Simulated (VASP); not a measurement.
# V3Ge (Pm-3n) in VASP: single point with PBEsol

Aim: the single point of V3Ge with PBEsol.

All numbers are computed with VASP 6.6.1; they aren't measurements. Logs are shortened: lines on timing, memory, paths and dates and some standing lists are left out, and cuts for length are marked.

## (1) The cell of the first run

The structure is cubic, space group Pm-3n (No. 223). Conventional cell: a = 4.803 Å, b = 4.803 Å, c = 4.803 Å, α = 90.00°, β = 90.00°, γ = 90.00°. Ge (site symmetry m-3) has 12 V at 2.69 Å within 3.5 Å. V (site symmetry -4m2) has 10 V at 2.40 to 2.94 Å and 4 Ge at 2.69 Å within 3.2 Å.

## (2) Single point, PBEsol

File INCAR:

```
SYSTEM = V3Ge
PREC = Accurate
ENCUT = 500
EDIFF = 1E-6
ISMEAR = 1
SIGMA = 0.06
LREAL = .False.
LASPH = .True.
NELM = 120
ALGO = Normal
ISIF = 2
LWAVE = .False.
LCHARG = .False.
GGA = PS
NBANDS = 63
GGA_COMPAT = .False.
```

File KPOINTS:

```
Automatic mesh
0
Gamma
  5 5 5
  0 0 0
```

File POSCAR:

```
V3Ge
1.0
    4.8034120000      0.0000000000      0.0000000000
    0.0000000000      4.8034120000      0.0000000000
    0.0000000000      0.0000000000      4.8034120000
Ge V
2 6
Direct
    0.0000000000      0.0000000000      0.0000000000
    0.5000000000      0.5000000000      0.5000000000
    0.2500000000      0.0000000000      0.5000000000
    0.5000000000      0.7500000000      0.0000000000
    0.7500000000      0.0000000000      0.5000000000
    0.5000000000      0.2500000000      0.0000000000
    0.0000000000      0.5000000000      0.7500000000
    0.0000000000      0.5000000000      0.2500000000
```

Potentials or basis: VASP PAW PBE potentials, release 64 (Ge_d, V_sv).

Command:

```sh
$ cat potpaw_PBE.64/Ge_d/POTCAR potpaw_PBE.64/V_sv/POTCAR > POTCAR
$ mpirun -np 1 vasp_std > vasp.out
```

OUTCAR:

```text
SYSTEM = V3Ge
   PREC = Accurate
   ENCUT = 500
   EDIFF = 1E-6
   ISMEAR = 1
   LREAL = .False.
   LASPH = .True.
   NELM = 120
   ISIF = 2
   GGA = PS

 ion  position               nearest neighbor table
   1  0.000  0.000  0.000-   3 2.69   4 2.69   5 2.69   6 2.69   7 2.69   8 2.69   3 2.69   5 2.69
                             7 2.69   8 2.69   4 2.69   6 2.69
   2  0.500  0.500  0.500-   3 2.69   4 2.69   5 2.69   6 2.69   7 2.69   8 2.69   4 2.69   6 2.69
                             3 2.69   5 2.69   7 2.69   8 2.69
   3  0.250  0.000  0.500-   5 2.40   5 2.40   1 2.69   1 2.69   2 2.69   2 2.69
   4  0.500  0.750  0.000-   6 2.40   6 2.40   1 2.69   2 2.69   2 2.69   1 2.69
   5  0.750  0.000  0.500-   3 2.40   3 2.40   1 2.69   1 2.69   2 2.69   2 2.69
   6  0.500  0.250  0.000-   4 2.40   4 2.40   1 2.69   2 2.69   2 2.69   1 2.69
   7  0.000  0.500  0.750-   8 2.40   8 2.40   1 2.69   2 2.69   1 2.69   2 2.69
   8  0.000  0.500  0.250-   7 2.40   7 2.40   1 2.69   2 2.69   1 2.69   2 2.69

  LATTYP: Found a simple cubic cell.
 ALAT       =     4.8034120000

  Lattice vectors:

 A1 = (   4.8034120000,   0.0000000000,   0.0000000000)
 A2 = (   0.0000000000,   4.8034120000,   0.0000000000)
 A3 = (   0.0000000000,   0.0000000000,   4.8034120000)

Analysis of symmetry for initial positions (statically):
=====================================================================
 Subroutine PRICEL returns:
 Original cell was already a primitive cell.

 Routine SETGRP: Setting up the symmetry group for a
 simple cubic supercell.

 Subroutine GETGRP returns: Found 48 space group operations
 (whereof 24 operations were pure point group operations)
 out of a pool of 48 trial point group operations.

The static configuration has the point symmetry T_h .
 The point group associated with its full space group is O_h .

Analysis of symmetry for dynamics (positions and initial velocities):
=====================================================================
 Subroutine PRICEL returns:
 Original cell was already a primitive cell.

 Routine SETGRP: Setting up the symmetry group for a
 simple cubic supercell.

 Subroutine GETGRP returns: Found 48 space group operations
 (whereof 24 operations were pure point group operations)
 out of a pool of 48 trial point group operations.

The dynamic configuration has the point symmetry T_h .
 The point group associated with its full space group is O_h .

 Subroutine INISYM returns: Found 48 space group operations
 (whereof 24 operations are pure point group operations),
 and found     1 'primitive' translations

----------------------------------------------------------------------------------------

                                     Primitive cell

  volume of cell :     110.8280

  direct lattice vectors                    reciprocal lattice vectors
     4.803412000  0.000000000  0.000000000     0.208185348  0.000000000  0.000000000
     0.000000000  4.803412000  0.000000000     0.000000000  0.208185348  0.000000000
     0.000000000  0.000000000  4.803412000     0.000000000  0.000000000  0.208185348

  length of vectors
     4.803412000  4.803412000  4.803412000     0.208185348  0.208185348  0.208185348

  position of ions in fractional coordinates (direct lattice)
     0.000000000  0.000000000  0.000000000
     0.500000000  0.500000000  0.500000000
     0.250000000  0.000000000  0.500000000
     0.500000000  0.750000000  0.000000000
     0.750000000  0.000000000  0.500000000
     0.500000000  0.250000000  0.000000000
     0.000000000  0.500000000  0.750000000
     0.000000000  0.500000000  0.250000000

  ion indices of the primitive-cell ions
   primitive index   ion index
                 1           1
                 2           2
                 3           3
                 4           4
                 5           5
                 6           6
                 7           7
                 8           8

----------------------------------------------------------------------------------------

 KPOINTS: Automatic mesh

Automatic generation of k-mesh.
 Grid dimensions read from file:
 generate k-points for:    5    5    5

 Generating k-lattice:

  Cartesian coordinates                     Fractional coordinates (reciprocal lattice)
     0.041637070  0.000000000  0.000000000     0.200000000  0.000000000  0.000000000
     0.000000000  0.041637070  0.000000000     0.000000000  0.200000000  0.000000000
     0.000000000  0.000000000  0.041637070     0.000000000  0.000000000  0.200000000

  Length of vectors
     0.041637070  0.041637070  0.041637070

  Shift w.r.t. Gamma in fractional coordinates (k-lattice)
     0.000000000  0.000000000  0.000000000

 Subroutine IBZKPT returns following result:
 ===========================================

 Found     10 irreducible k-points:

 Following reciprocal coordinates:
            Coordinates               Weight
  0.000000  0.000000  0.000000      1.000000
  0.200000  0.000000  0.000000      6.000000
  0.400000  0.000000  0.000000      6.000000
  0.200000  0.200000  0.000000     12.000000
  0.400000  0.200000  0.000000     24.000000
  0.400000  0.400000  0.000000     12.000000
  0.200000  0.200000  0.200000      8.000000
  0.400000  0.200000  0.200000     24.000000
  0.400000  0.400000  0.200000     24.000000
  0.400000  0.400000  0.400000      8.000000
   k-points           NKPTS =     10   k-points in BZ     NKDIM =     10   number of bands    NBANDS=     63
   number of dos      NEDOS =    301   number of ions     NIONS =      8
   total plane-waves  NPLWV =  46656
   dimension x,y,z NGX =    36 NGY =   36 NGZ =   36
   dimension x,y,z NGXF=    72 NGYF=   72 NGZF=   72
   ions per type =               2   6
   NGX,Y,Z   is equivalent  to a cutoff of  12.46, 12.46, 12.46 a.u.
   NGXF,Y,Z  is equivalent  to a cutoff of  24.92, 24.92, 24.92 a.u.
 SYSTEM =  V3Ge
   PREC   = accura    normal or accurate (medium, high low for compatibility)
   ISTART =      0    job   : 0-new  1-cont  2-samecut
   ICHARG =      2    charge: 1-file 2-atom 10-const
   ISPIN  =      1    spin polarized calculation?
   LNONCOLLINEAR =      F non collinear calculations
   LSORBIT =      F    spin-orbit coupling
   LASPH  =      T    aspherical Exc in radial PAW
   ENCUT  =  500.0 eV  36.75 Ry    6.06 a.u.   8.76  8.76  8.76*2*pi/ulx,y,z
   NELM   =    120;   NELMIN=  2; NELMDL= -5     # of ELM steps
   EDIFF  = 0.1E-05   stopping-criterion for ELM
   LREAL  =      F    real-space projection
   EDIFFG = 0.1E-04   stopping-criterion for IOM
   NSW    =      0    number of steps for IOM
   IBRION =     -1    ionic relax: 0-MD 1-quasi-New 2-CG
   NFREE  =      0    steps in history (QN), initial steepest desc. (CG)
   ISIF   =      2    stress and relaxation
   ISYM   =      2    0-nonsym 1-usesym 2-fastsym
   POTIM  = 0.5000    time-step for ionic-motion
   TEBEG  =    0.0;   TEEND  =   0.0 temperature during run
   PSTRESS=    0.0 pullay stress
   NELECT =     106.0000    total number of electrons
   NUPDOWN=      -1.0000    fix difference up-down
   EMIN   =  10.00;   EMAX   =-10.00  energy-range for DOS
   EFERMI =   0.00;   METHOD = LEGACY
   ISMEAR =     1;   SIGMA  =   0.06  broadening in eV -4-tet -1-fermi 0-gaus
   EFERMI_NEDOS =   21; number of points for ismear=-14 and -15
   IALGO  =     38    algorithm
   IMIX   =      4    mixing-type and parameters
     AMIX     =   0.40;   BMIX     =  1.00
     AMIX_MAG =   1.60;   BMIX_MAG =  1.00
  volume/ion in A,a.u.               =      13.85        93.49
  Fermi-wavevector in a.u.,A,eV,Ry     =   1.612972  3.048076 35.398007  2.601680
  Thomas-Fermi vector in A             =   2.708117
   LORBIT       =      0    0 simple, 1 ext, 2 COOP (PROOUT), +10 PAW based schemes
   GGA     = PS    functional components
   LHFCALC =     F    Hartree Fock is set to
   AEXX    =    0.0000 exact exchange contribution
   IVDW    =     0    specifies the selected vdW correction
   LEPSILON=     F    determine dielectric tensor
   LRPA    =     F    only Hartree local field effects (RPA)
 non-spin polarized calculation
 Methfessel and Paxton  Order N= 1 SIGMA  =   0.06
  energy-cutoff  :      500.00
  volume of cell :      110.83
 maximum number of plane-waves:      2836
 NGX is ok and might be reduce to    36
   NGX = 17   NGY = 17   NGZ = 17

 number of electron     105.9999928 magnetization

 Free energy of the ion-electron system (eV)
  ---------------------------------------------------
  ext. energy  EPLUGINS =         0.00000000
  ---------------------------------------------------
  free energy    TOTEN  =       -70.50023895 eV

  energy without entropy =      -70.49181577  energy(sigma->0) =      -70.49743122

 E-fermi :   9.3890     XC(G=0): -12.9341

 val. band max:        9.3790293363   @ k =   0.4000   0.2000   0.2000
 cond. band min:       9.4044404129   @ k =   0.4000   0.4000   0.2000
 fundamental gap:      0.0254110765
 Fermi energy:         9.3889963885

 k-point     1 :       0.0000    0.0000    0.0000
  band No.  band energies     occupation
      1     -54.2401      2.00000
      2     -54.1804      2.00000
      3     -54.1804      2.00000
      4     -54.0053      2.00000
      5     -54.0053      2.00000
      6     -54.0053      2.00000
[... 55 lines left out ...]
     62      12.0785      0.00000
     63      12.1512      0.00000

 k-point     2 :       0.2000    0.0000    0.0000
  band No.  band energies     occupation
      1     -54.2311      2.00000
      2     -54.1847      2.00000
      3     -54.1674      2.00000
      4     -54.0238      2.00000
      5     -54.0053      2.00000
      6     -54.0053      2.00000
[... 55 lines left out ...]
     62      11.8863      0.00000
     63      12.0102      0.00000

 k-point     3 :       0.4000    0.0000    0.0000
  band No.  band energies     occupation
      1     -54.2130      2.00000
      2     -54.1964      2.00000
      3     -54.1272      2.00000
      4     -54.0714      2.00000
      5     -54.0053      2.00000
      6     -54.0053      2.00000
[... 55 lines left out ...]
     62      11.6123      0.00000
     63      11.8006      0.00000

 k-point     4 :       0.2000    0.2000    0.0000
  band No.  band energies     occupation
      1     -54.2219      2.00000
      2     -54.1790      2.00000
      3     -54.1642      2.00000
      4     -54.0257      2.00000
      5     -54.0221      2.00000
      6     -54.0053      2.00000
[... 55 lines left out ...]
     62      11.7971      0.00000
     63      11.8542      0.00000

 k-point     5 :       0.4000    0.2000    0.0000
  band No.  band energies     occupation
      1     -54.2064      2.00000
      2     -54.1840      2.00000
      3     -54.1279      2.00000
      4     -54.0719      2.00000
      5     -54.0238      2.00000
      6     -54.0053      2.00000
[... 55 lines left out ...]
     62      11.6399      0.00000
     63      11.6710      0.00000

 k-point     6 :       0.4000    0.4000    0.0000
  band No.  band energies     occupation
      1     -54.2013      2.00000
      2     -54.1476      2.00000
      3     -54.1224      2.00000
      4     -54.0789      2.00000
      5     -54.0650      2.00000
      6     -54.0053      2.00000
[... 55 lines left out ...]
     62      11.2776      0.00000
     63      11.3874      0.00000

 k-point     7 :       0.2000    0.2000    0.2000
  band No.  band energies     occupation
      1     -54.2112      2.00000
      2     -54.1679      2.00000
      3     -54.1679      2.00000
      4     -54.0254      2.00000
      5     -54.0254      2.00000
      6     -54.0212      2.00000
[... 55 lines left out ...]
     62      11.6292      0.00000
     63      11.8319      0.00000

 k-point     8 :       0.4000    0.2000    0.2000
  band No.  band energies     occupation
      1     -54.1928      2.00000
      2     -54.1780      2.00000
      3     -54.1289      2.00000
      4     -54.0723      2.00000
      5     -54.0245      2.00000
      6     -54.0233      2.00000
[... 55 lines left out ...]
     62      11.5215      0.00000
     63      11.5664      0.00000

 k-point     9 :       0.4000    0.4000    0.2000
  band No.  band energies     occupation
      1     -54.1833      2.00000
      2     -54.1444      2.00000
      3     -54.1243      2.00000
      4     -54.0780      2.00000
      5     -54.0670      2.00000
      6     -54.0242      2.00000
[... 55 lines left out ...]
     62      11.3642      0.00000
     63      11.4133      0.00000

 k-point    10 :       0.4000    0.4000    0.4000
  band No.  band energies     occupation
      1     -54.1419      2.00000
      2     -54.1303      2.00000
      3     -54.1303      2.00000
      4     -54.0753      2.00000
      5     -54.0753      2.00000
      6     -54.0693      2.00000
[... 55 lines left out ...]
     62      11.2909      0.00000
     63      11.4220      0.00000

------------------------ aborting loop because EDIFF is reached ----------------------------------------

  FORCE on cell =-STRESS in cart. coord.  units (eV):
  Direction    XX          YY          ZZ          XY          YZ          ZX
  --------------------------------------------------------------------------------------
  -------------------------------------------------------------------------------------
  Total       -7.4170867     -7.4170867     -7.4170867     -0.0000000      0.0000000     -0.0000000
  in kB     -107.2245967   -107.2245967   -107.2245967     -0.0000000      0.0000000     -0.0000000
  external PRESSURE =    -107.2245967 kB  Pullay stress =       0.0000000 kB

 VOLUME and BASIS-vectors are now :
 -----------------------------------------------------------------------------
  energy-cutoff  :      500.00
  volume of cell :      110.83
      direct lattice vectors                 reciprocal lattice vectors
     4.803412000  0.000000000  0.000000000     0.208185348  0.000000000  0.000000000
     0.000000000  4.803412000  0.000000000     0.000000000  0.208185348  0.000000000
     0.000000000  0.000000000  4.803412000     0.000000000  0.000000000  0.208185348

 POSITION                                       TOTAL-FORCE (eV/Angst)
 -----------------------------------------------------------------------------------
      0.00000      0.00000      0.00000         0.000000      0.000000      0.000000
      2.40171      2.40171      2.40171         0.000000      0.000000      0.000000
      1.20085      0.00000      2.40171        -0.000000      0.000000      0.000000
      2.40171      3.60256      0.00000        -0.000000     -0.000000      0.000000
      3.60256      0.00000      2.40171         0.000000     -0.000000     -0.000000
      2.40171      1.20085      0.00000         0.000000      0.000000     -0.000000
      0.00000      2.40171      3.60256        -0.000000     -0.000000      0.000000
      0.00000      2.40171      1.20085         0.000000      0.000000     -0.000000
 -----------------------------------------------------------------------------------
    total drift:                                0.000000      0.000000     -0.000000

  FREE ENERGIE OF THE ION-ELECTRON SYSTEM (eV)
  ---------------------------------------------------
  free  energy   TOTEN  =       -70.5002389502 eV

  energy  without entropy=      -70.4918157682  energy(sigma->0) =      -70.49743122
```

Wall time 65 s (1 thread of Intel Xeon 8481C, shared host); peak memory 0.22 GiB.

Results:

| Item | Value |
| --- | --- |
| Free energy | -70.5002 eV |
| Pressure | -10.7 GPa |
| Band gap on the k mesh | zero (bands 53 and 54 overlap by 0.25 eV) |

Levels at points of the mesh, in eV from the Fermi level:
| k point | band 49 | band 50 | band 51 | band 52 | band 53 | band 54 | band 55 | band 56 | band 57 | band 58 |
| --- | --- | --- | --- | --- | --- | --- | --- | --- | --- | --- |
| (0.00, 0.00, 0.00) | -0.91 | -0.46 | -0.46 | -0.46 | -0.03 | -0.03 | 1.79 | 1.79 | 1.79 | 2.41 |

Caveat: the cell stands under tension; the PAW data sets were made with another functional, which shifts forces and pressure a little.

The gap in the log of VASP goes by the Fermi energy; the results here count the filled bands.